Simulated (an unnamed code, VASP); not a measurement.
# Cross-check of CaF2 (Fluorite) between VASP and the unnamed code, part 2 of 2

Wanted: the spread between two codes on one cell, functional and k mesh.

VASP 6.6.1 and the unnamed code.

So far. Step 4 (Comparison): The walks stopped with 0.01 GPa left in the unnamed code and 0.01 GPa in VASP; each walk ends within a tolerance, so the volume difference is uncertain by about these residues over the bulk modulus, most in soft cells.

## 5. VASP: band structure, HSE06

Level of this step: HSE06; plane waves and PAW (Ca_sv, F) (VASP).

Levels along a path test the potential and the projectors away from the mesh points. The cell compared in this pair holds 41.01 Å³, against 40.74 Å³ for the pair before.

File INCAR:

```
SYSTEM = CaF2
PREC = Accurate
ENCUT = 520
EDIFF = 1E-06
NELM = 100
ISMEAR = 0
SIGMA = 0.05
LREAL = .FALSE.
ALGO = Normal
LHFCALC = .TRUE.
AEXX = 0.25
GGA = PE
HFSCREEN = 0.2
LASPH = .TRUE.
NBANDS = 18
PRECFOCK = Fast
LORBIT = 11
LWAVE = .FALSE.
LCHARG = .FALSE.
KPAR = 2
```

File POSCAR:

```
CaF2
1.0
    0.0000000000      2.7369642867      2.7369642867
    2.7369642867      0.0000000000      2.7369642867
    2.7369642867      2.7369642867      0.0000000000
Ca F
1 2
Direct
    0.0000000000      0.0000000000      0.0000000000
    0.2500000000      0.2500000000      0.2500000000
    0.7500000000      0.7500000000      0.7500000000
```

File KPOINTS:

```
Automatic mesh
0
Gamma
4 4 4
0 0 0
```

File KPOINTS_OPT:

```
Line mode
6
Line-mode
Reciprocal
  0.00000000   0.00000000   0.00000000 GAMMA
  0.50000000   0.00000000   0.50000000 X

  0.50000000   0.00000000   0.50000000 X
  0.50000000   0.25000000   0.75000000 W

  0.50000000   0.25000000   0.75000000 W
  0.37500000   0.37500000   0.75000000 K

  0.37500000   0.37500000   0.75000000 K
  0.00000000   0.00000000   0.00000000 GAMMA

  0.00000000   0.00000000   0.00000000 GAMMA
  0.50000000   0.50000000   0.50000000 L

  0.50000000   0.50000000   0.50000000 L
  0.62500000   0.25000000   0.62500000 U

  0.62500000   0.25000000   0.62500000 U
  0.50000000   0.25000000   0.75000000 W

  0.50000000   0.25000000   0.75000000 W
  0.50000000   0.50000000   0.50000000 L

  0.50000000   0.50000000   0.50000000 L
  0.37500000   0.37500000   0.75000000 K

  0.62500000   0.25000000   0.62500000 U
  0.50000000   0.00000000   0.50000000 X
```

The projector-augmented-wave data sets are Ca_sv and F (PBE family, release 64).

Started as:

```sh
mpirun -np 2 vasp_std
```

Numbers of over 12 decimals in the logs are rounded to 6 here.

What it wrote:

```text
[banner, memory and clock lines left out]
running    2 mpi-ranks, on    1 nodes
[...]
LDA part: xc-table for (Slater+PW92), standard interpolation
 found WAVECAR, reading the header
 POSCAR, INCAR and KPOINTS ok, starting setup
[...]
reading WAVECAR
 the WAVECAR file was read successfully
 initial charge from wavefunction
 entering main loop
       N       E                     dE             d eps       ncg     rms          rms(c)
DAV:   1    -0.206338614845E+02   -0.20634E+02   -0.48600E-01   328   0.763E+00    0.660E-01
DAV:   2    -0.206266775496E+02    0.71839E-02   -0.45077E-02   304   0.231E+00    0.322E-01
DAV:   3    -0.206249601553E+02    0.17174E-02   -0.99284E-03   334   0.845E-01    0.241E-01
DAV:   4    -0.206245500997E+02    0.41006E-03   -0.63182E-04   404   0.229E-01    0.147E-01
[...]
DAV:   8    -0.206242324220E+02    0.63187E-05   -0.37146E-06   348   0.201E-02    0.146E-02
DAV:   9    -0.206242308448E+02    0.15772E-05   -0.11112E-06   258   0.122E-02    0.877E-03
DAV:  10    -0.206242305639E+02    0.28096E-06   -0.54521E-07   250   0.793E-03
   1 F= -.20624231E+02 E0= -.20624231E+02  d E =-.285024E-25
 Start KPOINTS_OPT (optional k-point list driver)
k-point batch [1-8\60]
       N       E                     dE             ncg
DAV:   1    -0.644463742246E+03   -0.55017E+04      288
DAV:   2    -0.259390036906E+04   -0.19494E+04      316
DAV:   3    -0.274098440161E+04   -0.14708E+03      334
DAV:   4    -0.274663714354E+04   -0.56527E+01      414
DAV:   5    -0.274675847690E+04   -0.12133E+00      360
DAV:   6    -0.274676126989E+04   -0.27930E-02      440
DAV:   7    -0.274676136109E+04   -0.91202E-04      384
DAV:   8    -0.274676136247E+04   -0.13793E-05      370
DAV:   9    -0.274676136253E+04   -0.65051E-07      198
[...]
k-point batch [57-60\60]
       N       E                     dE             ncg
DAV:   1     0.313574970332E+04   -0.39289E+04      144
DAV:   2     0.214965952253E+04   -0.98609E+03      176
DAV:   3     0.207547433634E+04   -0.74185E+02      152
DAV:   4     0.207321790975E+04   -0.22564E+01      218
DAV:   5     0.207316056899E+04   -0.57341E-01      216
DAV:   6     0.207315931943E+04   -0.12496E-02      224
DAV:   7     0.207315927203E+04   -0.47401E-04      216
DAV:   8     0.207315927081E+04   -0.12167E-05      200
DAV:   9     0.207315927074E+04   -0.75624E-07      104
```

Parts of OUTCAR (step 5):

```text
 POSITION                                       TOTAL-FORCE (eV/Angst)
 -----------------------------------------------------------------------------------
      0.00000      0.00000      0.00000         0.000000      0.000000      0.000000
      1.36848      1.36848      1.36848        -0.000000     -0.000000     -0.000000
      4.10545      4.10545      4.10545         0.000000     -0.000000      0.000000
 -----------------------------------------------------------------------------------
    total drift:                                0.000000      0.000000      0.000000

  FREE ENERGIE OF THE ION-ELECTRON SYSTEM (eV)
  ---------------------------------------------------
  free  energy   TOTEN  =       -20.6242305639 eV

  energy  without entropy=      -20.6242305639  energy(sigma->0) =      -20.62423056

[... 3 further parts left out ...]
[key lines of the parts left out:]
E-fermi :  -2.2585
```

## 6. The unnamed code: band structure, HSE06

The same cell, functional, mesh and smearing now go to the unnamed code, which takes its cutoff from its data sets.

The cell comes out of the VASP series on this material, whose earlier steps may have relaxed, scaled or displaced it; both programs get it as it stands.

File input.yaml:

```yaml
crystal:
  lattice:
    - [0.0, 2.7369642867, 2.7369642867]
    - [2.7369642867, 0.0, 2.7369642867]
    - [2.7369642867, 2.7369642867, 0.0]
  atoms:
    - { symbol: Ca, position: [0.0, 0.0, 0.0] }
    - { symbol: F, position: [0.25, 0.25, 0.25] }
    - { symbol: F, position: [0.75, 0.75, 0.75] }
hamiltonian:
  xc: { exchange: pbe, correlation: pbe, exx: { coeff: 0.25, omega: 0.2 } }
  pseudopotentials: { kind: paw }
kpoints:
  mp_grid: { grid: [4, 4, 4] }
  band_path:
    path:
      - [0.0, 0.0, 0.0]
      - [0.5, 0.0, 0.5]
      - [0.5, 0.2, 0.7]
      - [0.4, 0.35, 0.75]
      - [0.15, 0.15, 0.3]
      - [0.2, 0.2, 0.2]
      - [0.55, 0.4, 0.55]
      - [0.6, 0.25, 0.65]
      - [0.5, 0.25, 0.75]
      - [0.5, 0.5, 0.5]
      - [0.375, 0.375, 0.75]
      - [0.5, 0.0, 0.5]
    npoints: 1
scf:
  occupations: { method: gaussian, width: 0.05 }
  n_extra_bands: 7
output:
  forces: true
  stress: true
  eigenvalues: true
```

Started as:

```sh
dft run input.yaml --threads 4 --pin off --max-ram 9216MiB --backend cpu --events-out ev --progress --plain --runs-dir out
```

What it wrote:

```text
[...]
--- Band table (eV; the first three rows and the last of 8) ---
  k-point 0: bands = [... 8 lower, -0.5297, 1.3735, 1.3735, 1.3735, 10.9925, 13.4464, 13.4464, 15.6861, ... 3 higher]
  k-point 1: bands = [... 8 lower, -0.0941, 0.8140, 1.1131, 1.1131, 12.3374, 13.5533, 13.5533, 15.2386, ... 3 higher]
  k-point 2: bands = [... 8 lower, 0.3067, 0.3668, 0.7595, 0.7595, 13.6660, 13.6660, 14.0364, 14.4488, ... 3 higher]
  k-point 7: bands = [... 8 lower, 0.5563, 0.5563, 1.3687, 1.5450, 12.4520, 14.0900, 14.2460, 14.2460, ... 3 higher]
[key lines of the parts left out:]
Free energy (F): -3440.374858 eV
Fermi energy:    6.316087 eV
P = ⅓ Tr σ = -0.2859 GPa (-2.859 kbar)
```

Wall time 12 s (4 threads of Arm Neoverse V1, shared host); peak memory 0.52 GiB; 42 s of CPU time.

## 7. Side by side

What differs besides the data sets and the points named for the pairs above, as far as they apply: exact exchange at q = 0 is treated differently, which shows on coarse meshes; VASP keeps PBE cores, the unnamed code makes them for the functional; VASP takes a coarser grid for exact exchange (PRECFOCK = Fast). Total energies have different zeros and are not compared.

Both answers:

| quantity | unnamed code | VASP | difference |
| --- | --- | --- | --- |
| gap over the path points (eV) | 9.353 | 9.324 | +0.029 |

Levels at points of the path, from each program's valence-band top (eV; 4 filled, then empty):

```csv
k (reciprocal lattice),unnamed code,VASP
0.000 0.000 0.000,-2.17 -0.27 -0.27 -0.27 9.35 11.81 11.81,-2.18 -0.27 -0.27 -0.27 9.32 11.81 11.81
0.500 0.000 0.500,-1.73 -0.36 -0.36 0.00 10.46 12.18 12.86,-1.73 -0.36 -0.36 0.00 10.46 12.18 12.87
0.500 0.200 0.700,-1.29 -0.87 -0.28 -0.08 10.77 12.45 12.50,-1.29 -0.87 -0.29 -0.08 10.77 12.45 12.50
0.400 0.350 0.750,-1.52 -0.69 -0.42 -0.10 10.75 12.38 12.52,-1.52 -0.69 -0.42 -0.10 10.74 12.38 12.52
0.150 0.150 0.300,-1.63 -0.95 -0.66 -0.24 10.63 11.84 11.99,-1.64 -0.96 -0.66 -0.24 10.61 11.84 11.99
0.200 0.200 0.200,-1.87 -0.67 -0.44 -0.44 10.29 11.88 11.88,-1.87 -0.67 -0.44 -0.44 10.26 11.88 11.88
0.550 0.400 0.550,-1.51 -0.86 -0.85 -0.55 11.39 12.14 12.46,-1.52 -0.86 -0.85 -0.56 11.39 12.14 12.46
0.600 0.250 0.650,-1.52 -0.69 -0.42 -0.10 10.75 12.38 12.52,-1.52 -0.69 -0.42 -0.10 10.74 12.38 12.52
0.500 0.250 0.750,-1.08 -1.08 -0.27 -0.09 10.81 12.45 12.61,-1.09 -1.09 -0.28 -0.10 10.81 12.46 12.61
0.500 0.500 0.500,-1.33 -1.27 -0.88 -0.88 12.03 12.03 12.40,-1.34 -1.27 -0.88 -0.88 12.03 12.03 12.40
```

Among the levels compared (up to four filled and three empty ones at each point), filled levels agree within 8 meV and empty ones within 30 meV.

## 8. Results

| Property | Result |
| --- | --- |
| difference in volume (relaxation of cell and atoms, PBE with D3(BJ)) | -0.25 % |
| difference in gap over the path points (band structure, HSE06) | 0.029 eV |

The difference in gap over the path points is 0.029 eV (band structure, HSE06), within the 0.08 eV picked in this series as the mark of a large difference. How closely two codes agree says nothing of how well the functional describes the real material.

[Lines on the potential files, build, host, timing and source positions are cut from VASP's logs without a mark.]

[Logs are printed without paths, hosts, clocks, repeated set-up lines and the standing remarks that a program may print on its own settings, such as how far it seeks lower states.]

[Hosts, paths, dates, database ids (printed as entryN), source tags and the programs' standing remarks are cut or masked in the printed files.]
